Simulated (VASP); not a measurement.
# IrRu (P-6m2) in VASP: single point with r2SCAN

Aim: the single point of IrRu with r2SCAN.

Program: VASP 6.6.1. These are calculated values, not measurements. Logs are shortened: lines on timing, memory, paths and dates and some standing lists are left out, and cuts for length are marked.

## Step 1: The cell of the first run

Symmetry: P-6m2, No. 187, hexagonal system. The conventional cell has a = 2.725 Å, b = 2.725 Å, c = 4.331 Å, α = 90.00°, β = 90.00°, γ = 120.00°. Within 3.5 Å of Ru (site symmetry -6m2) lie 6 Ir at 2.68 Å and 6 Ru at 2.72 Å. Ir (site symmetry -6m2) has 6 Ru at 2.68 Å and 6 Ir at 2.72 Å within 3.5 Å.

## Step 2: Single point, r2SCAN

File POSCAR:

```
IrRu
1.0
    2.7249110840      0.0000000000      0.0000000000
   -1.3624555420      2.3598422218      0.0000000000
    0.0000000000      0.0000000000      4.3306976446
Ru Ir
1 1
Direct
    0.6666666667      0.3333333333      0.0000000000
    0.0000000000      0.0000000000      0.5000000000
```

File INCAR.step1:

```
SYSTEM = IrRu
  PREC = Accurate
  ENCUT = 660
  ISMEAR = 0
  SIGMA = 0.1
  LREAL = .FALSE.
  LASPH = .TRUE.
  NELM = 120
  NBANDS = 24
  GGA = PE
  ALGO = Normal
  EDIFF = 1E-5
  LWAVE = .TRUE.
  LCHARG = .FALSE.
  GGA_COMPAT = .FALSE.
```

File INCAR.step2:

```
SYSTEM = IrRu
  PREC = Accurate
  ENCUT = 660
  EDIFF = 1E-6
  ISMEAR = 0
  SIGMA = 0.1
  LREAL = .FALSE.
  LASPH = .TRUE.
  NELM = 120
  ALGO = Normal
  ISIF = 2
  LWAVE = .FALSE.
  LCHARG = .FALSE.
  METAGGA = R2SCAN
  LMIXTAU = .TRUE.
  NBANDS = 24
  ISTART = 1
  GGA_COMPAT = .FALSE.
```

File KPOINTS:

```
Automatic mesh
0
G
  24 24 12
  0 0 0
```

Potentials or basis: VASP PAW PBE potentials, release 64 (Ru_sv, Ir_sv_GW).

Command:

```sh
> cat potpaw_PBE.64/Ru_sv/POTCAR potpaw_PBE.64/Ir_sv_GW/POTCAR > POTCAR
> cp INCAR.step1 INCAR
> mpirun -np 1 vasp_std > vasp.out
> cp INCAR.step2 INCAR
> mpirun -np 1 vasp_std > vasp.out
```

OUTCAR:

```text
SYSTEM = IrRu
   PREC = Accurate
   ENCUT = 660
   EDIFF = 1E-6
   ISMEAR = 0
   LREAL = .FALSE.
   LASPH = .TRUE.
   NELM = 120
   ISIF = 2
   METAGGA = R2SCAN
   ISTART = 1

 ion  position               nearest neighbor table
   1  0.667  0.333  0.000-   2 2.68   2 2.68   2 2.68   2 2.68   2 2.68   2 2.68
   2  0.000  0.000  0.500-   1 2.68   1 2.68   1 2.68   1 2.68   1 2.68   1 2.68

  LATTYP: Found a hexagonal cell.
 ALAT       =     2.7249110840
 C/A-ratio  =     1.5892987004

  Lattice vectors:

 A1 = (   2.7249110840,   0.0000000000,   0.0000000000)
 A2 = (  -1.3624555420,   2.3598422218,   0.0000000000)
 A3 = (   0.0000000000,   0.0000000000,   4.3306976446)

Analysis of symmetry for initial positions (statically):
=====================================================================
 Subroutine PRICEL returns:
 Original cell was already a primitive cell.

 Routine SETGRP: Setting up the symmetry group for a
 hexagonal supercell.

 Subroutine GETGRP returns: Found 12 space group operations
 (whereof 12 operations were pure point group operations)
 out of a pool of 24 trial point group operations.

The static configuration has the point symmetry D_3h.

Analysis of symmetry for dynamics (positions and initial velocities):
=====================================================================
 Subroutine PRICEL returns:
 Original cell was already a primitive cell.

 Routine SETGRP: Setting up the symmetry group for a
 hexagonal supercell.

 Subroutine GETGRP returns: Found 12 space group operations
 (whereof 12 operations were pure point group operations)
 out of a pool of 24 trial point group operations.

The dynamic configuration has the point symmetry D_3h.

 Subroutine INISYM returns: Found 12 space group operations
 (whereof 12 operations are pure point group operations),
 and found     1 'primitive' translations

----------------------------------------------------------------------------------------

                                     Primitive cell

  volume of cell :      27.8479

  direct lattice vectors                    reciprocal lattice vectors
     2.724911084  0.000000000  0.000000000     0.366984452  0.211878572  0.000000000
    -1.362455542  2.359842222  0.000000000     0.000000000  0.423757144  0.000000000
     0.000000000  0.000000000  4.330697645     0.000000000  0.000000000  0.230909678

  length of vectors
     2.724911084  2.724911084  4.330697645     0.423757144  0.423757144  0.230909678

[... 78 lines left out ...]
   ENCUT  =  660.0 eV  48.51 Ry    6.96 a.u.   5.71  5.71  9.07*2*pi/ulx,y,z
   NELM   =    120;   NELMIN=  2; NELMDL=  0     # of ELM steps
   EDIFF  = 0.1E-05   stopping-criterion for ELM
   LREAL  =      F    real-space projection
   EDIFFG = 0.1E-04   stopping-criterion for IOM
   NSW    =      0    number of steps for IOM
   IBRION =     -1    ionic relax: 0-MD 1-quasi-New 2-CG
   NFREE  =      0    steps in history (QN), initial steepest desc. (CG)
   ISIF   =      2    stress and relaxation
   ISYM   =      2    0-nonsym 1-usesym 2-fastsym
   POTIM  = 0.5000    time-step for ionic-motion
   TEBEG  =    0.0;   TEEND  =   0.0 temperature during run
   PSTRESS=    0.0 pullay stress
   NELECT =      33.0000    total number of electrons
   NUPDOWN=      -1.0000    fix difference up-down
   EMIN   =  10.00;   EMAX   =-10.00  energy-range for DOS
   EFERMI =   0.00;   METHOD = LEGACY
   ISMEAR =     0;   SIGMA  =   0.10  broadening in eV -4-tet -1-fermi 0-gaus
   EFERMI_NEDOS =   21; number of points for ismear=-14 and -15
   IALGO  =     38    algorithm
   IMIX   =      4    mixing-type and parameters
     AMIX     =   0.40;   BMIX     =  1.00
     AMIX_MAG =   1.60;   BMIX_MAG =  1.00
  volume/ion in A,a.u.               =      13.92        93.96
  Fermi-wavevector in a.u.,A,eV,Ry     =   1.732401  3.273763 40.833984  3.001213
  Thomas-Fermi vector in A             =   2.806584
   LORBIT       =      0    0 simple, 1 ext, 2 COOP (PROOUT), +10 PAW based schemes
   METAGGA = R2SCAN    functional components
   LHFCALC =     F    Hartree Fock is set to
   AEXX    =    0.0000 exact exchange contribution
   IVDW    =     0    specifies the selected vdW correction
   LEPSILON=     F    determine dielectric tensor
   LRPA    =     F    only Hartree local field effects (RPA)
 non-spin polarized calculation
 Gauss-broadening in eV      SIGMA  =   0.10
  energy-cutoff  :      660.00
  volume of cell :       27.85
 maximum number of plane-waves:      1092
 NGX is ok and might be reduce to    24
   NGX = 11   NGY = 11   NGZ = 19

 number of electron      32.9999999 magnetization

 Free energy of the ion-electron system (eV)
  ---------------------------------------------------
  ext. energy  EPLUGINS =         0.00000000
  ---------------------------------------------------
  free energy    TOTEN  =       -78.44629949 eV

  energy without entropy =      -78.43687827  energy(sigma->0) =      -78.44158888

 E-fermi :  13.8925     XC(G=0): -15.6943

 val. band max:       13.8924567040   @ k =   0.1667   0.0833   0.5000
 cond. band min:      13.8944142013   @ k =   0.2500   0.0417   0.5000
 fundamental gap:      0.0019574973
 Fermi energy:        13.8925176151

 k-point     1 :       0.0000    0.0000    0.0000
  band No.  band energies     occupation
      1     -81.2424      2.00000
      2     -61.5496      2.00000
      3     -37.5141      2.00000
      4     -37.1320      2.00000
      5     -37.1320      2.00000
      6     -30.8037      2.00000
[... 637 lines left out ...]
     23      26.1501      0.00000
     24      28.1015      0.00000

 [... further k-points ...]

------------------------ aborting loop because EDIFF is reached ----------------------------------------

  FORCE on cell =-STRESS in cart. coord.  units (eV):
  Direction    XX          YY          ZZ          XY          YZ          ZX
  --------------------------------------------------------------------------------------
  -------------------------------------------------------------------------------------
  Total       -0.3530450     -0.3530450     -0.4012939     -0.0000000      0.0000000      0.0000000
  in kB      -20.3117590    -20.3117590    -23.0876626     -0.0000000      0.0000000      0.0000000
  external PRESSURE =     -21.2370602 kB  Pullay stress =       0.0000000 kB

 VOLUME and BASIS-vectors are now :
 -----------------------------------------------------------------------------
  energy-cutoff  :      660.00
  volume of cell :       27.85
      direct lattice vectors                 reciprocal lattice vectors
     2.724911084  0.000000000  0.000000000     0.366984452  0.211878572  0.000000000
    -1.362455542  2.359842222  0.000000000     0.000000000  0.423757144  0.000000000
     0.000000000  0.000000000  4.330697645     0.000000000  0.000000000  0.230909678

 POSITION                                       TOTAL-FORCE (eV/Angst)
 -----------------------------------------------------------------------------------
      1.36246      0.78661      0.00000         0.000000      0.000000      0.000000
      0.00000      0.00000      2.16535        -0.000000      0.000000      0.000000
 -----------------------------------------------------------------------------------
    total drift:                               -0.000000      0.000000      0.000000

  FREE ENERGIE OF THE ION-ELECTRON SYSTEM (eV)
  ---------------------------------------------------
  free  energy   TOTEN  =       -78.4462994921 eV

  energy  without entropy=      -78.4368782651  energy(sigma->0) =      -78.44158888
```

OUTCAR.step1:

```text
SYSTEM = IrRu
   PREC = Accurate
   ENCUT = 660
   ISMEAR = 0
   LREAL = .FALSE.
   LASPH = .TRUE.
[... 871 lines left out ...]
      1.36246      0.78661      0.00000        -0.000000      0.000000      0.000000
      0.00000      0.00000      2.16535         0.000000     -0.000000      0.000000
 -----------------------------------------------------------------------------------
    total drift:                               -0.000000      0.000000      0.000000

  FREE ENERGIE OF THE ION-ELECTRON SYSTEM (eV)
  ---------------------------------------------------
  free  energy   TOTEN  =       -18.7651778981 eV

  energy  without entropy=      -18.7554449132  energy(sigma->0) =      -18.76031141
```

Wall time 29 min (1 thread of AMD EPYC 7R43 (Zen 3), shared host); peak memory 0.48 GiB.

Results:

* Free energy: -78.4463 eV
* Pressure: -2.1 GPa
* Band gap on the k mesh: zero (an odd number of electrons rules out a gap without spin polarisation)

Stress tensor (GPa, compression positive):
```
-2.03  0.00  0.00
 0.00 -2.03  0.00
 0.00  0.00 -2.31
```

Caveat: the PAW data sets were made with another functional, which shifts forces and pressure a little; spin-orbit coupling is left out, which moves the levels of the heavy elements.
